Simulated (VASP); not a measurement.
# ZrGeSe (P4/nmm) in VASP: single point with PBEsol

Aim: the single point of ZrGeSe with PBEsol.

Program: VASP 6.6.1. These are calculated values, not measurements. Logs are shortened: lines on timing, memory, paths and dates and some standing lists are left out, and cuts for length are marked.

### 1 The cell of the first run

The structure is tetragonal, space group P4/nmm (No. 129). Conventional cell: a = 3.690 Å, b = 3.690 Å, c = 8.240 Å, α = 90.00°, β = 90.00°, γ = 90.00°. Within 3.7 Å of Zr (site symmetry 4mm) lie 5 Se at 2.77 to 2.88 Å and 4 Ge at 2.88 Å and 4 Zr at 3.69 Å. Within 3.4 Å of Ge (site symmetry -4m2) lie 4 Ge at 2.61 Å and 4 Zr at 2.88 Å. Se (site symmetry 4mm) has 5 Zr at 2.77 to 2.88 Å and 8 Se at 3.25 to 3.69 Å and 4 Ge at 3.65 Å within 3.7 Å.

### 2 Single point, PBEsol

Contents of INCAR:

```
SYSTEM = ZrGeSe
PREC = Accurate
ENCUT = 520
EDIFF = 1E-7
ISMEAR = 0
SIGMA = 0.15
LREAL = .False.
LASPH = .True.
NELM = 100
ALGO = Normal
ISIF = 2
LWAVE = .False.
LCHARG = .False.
GGA = PS
NBANDS = 41
```

Contents of KPOINTS:

```
Automatic mesh
0
Gamma
  6 6 3
  0 0 0
```

Contents of POSCAR:

```
ZrGeSe
1.0
    3.6900000000      0.0000000000      0.0000000000
    0.0000000000      3.6900000000      0.0000000000
    0.0000000000      0.0000000000      8.2400000000
Zr Ge Se
2 2 2
Direct
    0.0000000000      0.5000000000      0.2680000000
    0.5000000000      0.0000000000      0.7320000000
    0.0000000000      0.0000000000      0.0000000000
    0.5000000000      0.5000000000      0.0000000000
    0.0000000000      0.5000000000      0.6180000000
    0.5000000000      0.0000000000      0.3820000000
```

Potentials or basis: VASP PAW PBE potentials, release 64 (Zr_sv, Ge_d, Se).

On the command line:

```sh
cat potpaw_PBE.64/Zr_sv/POTCAR potpaw_PBE.64/Ge_d/POTCAR potpaw_PBE.64/Se/POTCAR > POTCAR
mpirun -np 1 vasp_std > vasp.out
```

OUTCAR:

```text
SYSTEM = ZrGeSe
   PREC = Accurate
   ENCUT = 520
   EDIFF = 1E-7
   ISMEAR = 0
   LREAL = .False.
   LASPH = .True.
   NELM = 100
   ISIF = 2
   GGA = PS

 ion  position               nearest neighbor table
   1  0.000  0.500  0.268-   6 2.77   6 2.77   6 2.77   6 2.77   4 2.88   4 2.88   3 2.88   3 2.88
                             5 2.88
   2  0.500  0.000  0.732-   5 2.77   5 2.77   5 2.77   5 2.77   4 2.88   3 2.88   3 2.88   4 2.88
                             6 2.88
   3  0.000  0.000  0.000-   4 2.61   4 2.61   4 2.61   4 2.61   2 2.88   2 2.88   1 2.88   1 2.88

   4  0.500  0.500  0.000-   3 2.61   3 2.61   3 2.61   3 2.61   2 2.88   1 2.88   1 2.88   2 2.88

   5  0.000  0.500  0.618-   2 2.77   2 2.77   2 2.77   2 2.77   1 2.88
   6  0.500  0.000  0.382-   1 2.77   1 2.77   1 2.77   1 2.77   2 2.88

  LATTYP: Found a simple tetragonal cell.
 ALAT       =     3.6900000000
 C/A-ratio  =     2.2330623306

  Lattice vectors:

 A1 = (   3.6900000000,   0.0000000000,   0.0000000000)
 A2 = (   0.0000000000,   3.6900000000,   0.0000000000)
 A3 = (   0.0000000000,   0.0000000000,   8.2400000000)

Analysis of symmetry for initial positions (statically):
=====================================================================
 Subroutine PRICEL returns:
 Original cell was already a primitive cell.

 Routine SETGRP: Setting up the symmetry group for a
 simple tetragonal supercell.

 Subroutine GETGRP returns: Found 16 space group operations
 (whereof  8 operations were pure point group operations)
 out of a pool of 16 trial point group operations.

The static configuration has the point symmetry D_2d.
 The point group associated with its full space group is D_4h.

Analysis of symmetry for dynamics (positions and initial velocities):
=====================================================================
 Subroutine PRICEL returns:
 Original cell was already a primitive cell.

 Routine SETGRP: Setting up the symmetry group for a
 simple tetragonal supercell.

 Subroutine GETGRP returns: Found 16 space group operations
 (whereof  8 operations were pure point group operations)
 out of a pool of 16 trial point group operations.

The dynamic configuration has the point symmetry D_2d.
 The point group associated with its full space group is D_4h.

 Subroutine INISYM returns: Found 16 space group operations
 (whereof  8 operations are pure point group operations),
 and found     1 'primitive' translations
[... 98 lines left out ...]
   EDIFF  = 0.1E-06   stopping-criterion for ELM
   LREAL  =      F    real-space projection
   EDIFFG = 0.1E-05   stopping-criterion for IOM
   NSW    =      0    number of steps for IOM
   IBRION =     -1    ionic relax: 0-MD 1-quasi-New 2-CG
   NFREE  =      0    steps in history (QN), initial steepest desc. (CG)
   ISIF   =      2    stress and relaxation
   ISYM   =      2    0-nonsym 1-usesym 2-fastsym
   POTIM  = 0.5000    time-step for ionic-motion
   TEBEG  =    0.0;   TEEND  =   0.0 temperature during run
   PSTRESS=    0.0 pullay stress
   NELECT =      64.0000    total number of electrons
   NUPDOWN=      -1.0000    fix difference up-down
   EMIN   =  10.00;   EMAX   =-10.00  energy-range for DOS
   EFERMI =   0.00;   METHOD = LEGACY
   ISMEAR =     0;   SIGMA  =   0.15  broadening in eV -4-tet -1-fermi 0-gaus
   EFERMI_NEDOS =   21; number of points for ismear=-14 and -15
   IALGO  =     38    algorithm
   IMIX   =      4    mixing-type and parameters
     AMIX     =   0.40;   BMIX     =  1.00
     AMIX_MAG =   1.60;   BMIX_MAG =  1.00
  volume/ion in A,a.u.               =      18.70       126.19
  Fermi-wavevector in a.u.,A,eV,Ry     =   1.357714  2.565707 25.080793  1.843386
  Thomas-Fermi vector in A             =   2.484609
   LORBIT       =      0    0 simple, 1 ext, 2 COOP (PROOUT), +10 PAW based schemes
   GGA     = PS    functional components
   LHFCALC =     F    Hartree Fock is set to
   AEXX    =    0.0000 exact exchange contribution
   IVDW    =     0    specifies the selected vdW correction
   LEPSILON=     F    determine dielectric tensor
   LRPA    =     F    only Hartree local field effects (RPA)
 non-spin polarized calculation
 Gauss-broadening in eV      SIGMA  =   0.15
  energy-cutoff  :      520.00
  volume of cell :      112.20
 maximum number of plane-waves:      3039
 NGX is ok and might be reduce to    28
   NGX = 13   NGY = 13   NGZ = 31

 number of electron      64.0000027 magnetization

 Free energy of the ion-electron system (eV)
  ---------------------------------------------------
  ext. energy  EPLUGINS =         0.00000000
  ---------------------------------------------------
  free energy    TOTEN  =       -42.55864925 eV

  energy without entropy =      -42.54523110  energy(sigma->0) =      -42.55194017

 E-fermi :   8.6321     XC(G=0): -11.5408

 val. band max:        8.6075196194   @ k =   0.1667   0.1667   0.3333
 cond. band min:       8.7298303353   @ k =   0.1667   0.1667   0.3333
 fundamental gap:      0.1223107160
 Fermi energy:         8.6320860148

 k-point     1 :       0.0000    0.0000    0.0000
  band No.  band energies     occupation
      1     -40.8747      2.00000
      2     -40.8735      2.00000
      3     -19.0014      2.00000
      4     -18.9571      2.00000
      5     -18.9133      2.00000
      6     -18.9133      2.00000
[... 869 lines left out ...]
     40      11.9595      0.00000
     41      13.2549      0.00000

------------------------ aborting loop because EDIFF is reached ----------------------------------------

  FORCE on cell =-STRESS in cart. coord.  units (eV):
  Direction    XX          YY          ZZ          XY          YZ          ZX
  --------------------------------------------------------------------------------------
  -------------------------------------------------------------------------------------
  Total        0.1686454      0.1686454     -0.6347672      0.0000000      0.0000000     -0.0000000
  in kB        2.4082697      2.4082697     -9.0645266      0.0000000      0.0000000     -0.0000000
  external PRESSURE =      -1.4159958 kB  Pullay stress =       0.0000000 kB

 VOLUME and BASIS-vectors are now :
 -----------------------------------------------------------------------------
  energy-cutoff  :      520.00
  volume of cell :      112.20
      direct lattice vectors                 reciprocal lattice vectors
     3.690000000  0.000000000  0.000000000     0.271002710  0.000000000  0.000000000
     0.000000000  3.690000000  0.000000000     0.000000000  0.271002710  0.000000000
     0.000000000  0.000000000  8.240000000     0.000000000  0.000000000  0.121359223

 POSITION                                       TOTAL-FORCE (eV/Angst)
 -----------------------------------------------------------------------------------
      0.00000      1.84500      2.20832        -0.000000      0.000000     -0.491417
      1.84500      0.00000      6.03168         0.000000      0.000000      0.491417
      0.00000      0.00000      0.00000         0.000000      0.000000      0.000000
      1.84500      1.84500      0.00000         0.000000     -0.000000      0.000000
      0.00000      1.84500      5.09232         0.000000      0.000000      0.084550
      1.84500      0.00000      3.14768         0.000000     -0.000000     -0.084550
 -----------------------------------------------------------------------------------
    total drift:                                0.000000      0.000000      0.000000

  FREE ENERGIE OF THE ION-ELECTRON SYSTEM (eV)
  ---------------------------------------------------
  free  energy   TOTEN  =       -42.5586492501 eV

  energy  without entropy=      -42.5452310974  energy(sigma->0) =      -42.55194017
```

OSZICAR:

```text
N       E                     dE             d eps       ncg     rms          rms(c)
DAV:   1     0.750247904154E+03    0.75025E+03   -0.30290E+04  2064   0.316E+03
DAV:   2     0.879793256129E+02   -0.66227E+03   -0.62970E+03  1688   0.861E+02
DAV:   3    -0.345650176488E+02   -0.12254E+03   -0.11769E+03  2168   0.210E+02
DAV:   4    -0.445576175451E+02   -0.99926E+01   -0.98925E+01  2366   0.602E+01
DAV:   5    -0.451558221393E+02   -0.59820E+00   -0.59727E+00  2584   0.127E+01    0.198E+01
DAV:   6    -0.425842196717E+02    0.25716E+01   -0.69408E+00  2719   0.271E+01    0.762E+00
DAV:   7    -0.425725492351E+02    0.11670E-01   -0.10532E+00  2191   0.679E+00    0.337E+00
DAV:   8    -0.425594345862E+02    0.13115E-01   -0.10024E-01  2520   0.212E+00    0.408E-01
DAV:   9    -0.425586696930E+02    0.76489E-03   -0.92213E-03  2464   0.952E-01    0.193E-01
DAV:  10    -0.425586633995E+02    0.62935E-05   -0.12124E-03  2160   0.275E-01    0.423E-02
DAV:  11    -0.425586495084E+02    0.13891E-04   -0.13626E-04  2320   0.992E-02    0.166E-02
DAV:  12    -0.425586500009E+02   -0.49245E-06   -0.17526E-05  2440   0.423E-02    0.603E-03
DAV:  13    -0.425586493055E+02    0.69533E-06   -0.17749E-06  2440   0.113E-02    0.187E-03
DAV:  14    -0.425586492501E+02    0.55428E-07   -0.16620E-07  1368   0.362E-03
   1 F= -.42558649E+02 E0= -.42551940E+02  d E =-.134182E-01
```

stdout:

```text
POSCAR found type information on POSCAR ZrGeSe
 POSCAR found :  3 types and       6 ions
 scaLAPACK will be used
 -----------------------------------------------------------------------------
|                                                                             |
|                                                                             |
|     You enforced a specific xc type in the INCAR file but a different       |
|     I HOPE YOU KNOW WHAT YOU ARE DOING!                                     |
|                                                                             |
 -----------------------------------------------------------------------------

 LDA part: xc-table for (Slater+PW92), standard interpolation
 POSCAR, INCAR and KPOINTS ok, starting setup
 FFT: planning ... GRIDC
 FFT: planning ... GRID_SOFT
 FFT: planning ... GRID
 WAVECAR not read
 entering main loop
```

Wall time 2.1 min (1 thread of AMD EPYC 7R43 (Zen 3), shared host); peak memory 0.22 GiB.

Results:

```yaml
Free_energy: -42.5586 eV
Pressure: -0.1 GPa
Largest_force: 0.491 eV/Å
Band_gap_on_the_k_mesh: zero (band 32 reaches 8.61 eV, above the bottom of band 33 at 8.26 eV)
```

Forces in eV/Å, atoms in the order of the input:
```
Zr   0.000  0.000 -0.491
Zr   0.000  0.000  0.491
Ge   0.000  0.000  0.000
Ge   0.000  0.000  0.000
Se   0.000  0.000  0.085
Se   0.000  0.000 -0.085
```

Caveat: the PAW data sets were made with another functional, which shifts forces and pressure a little.
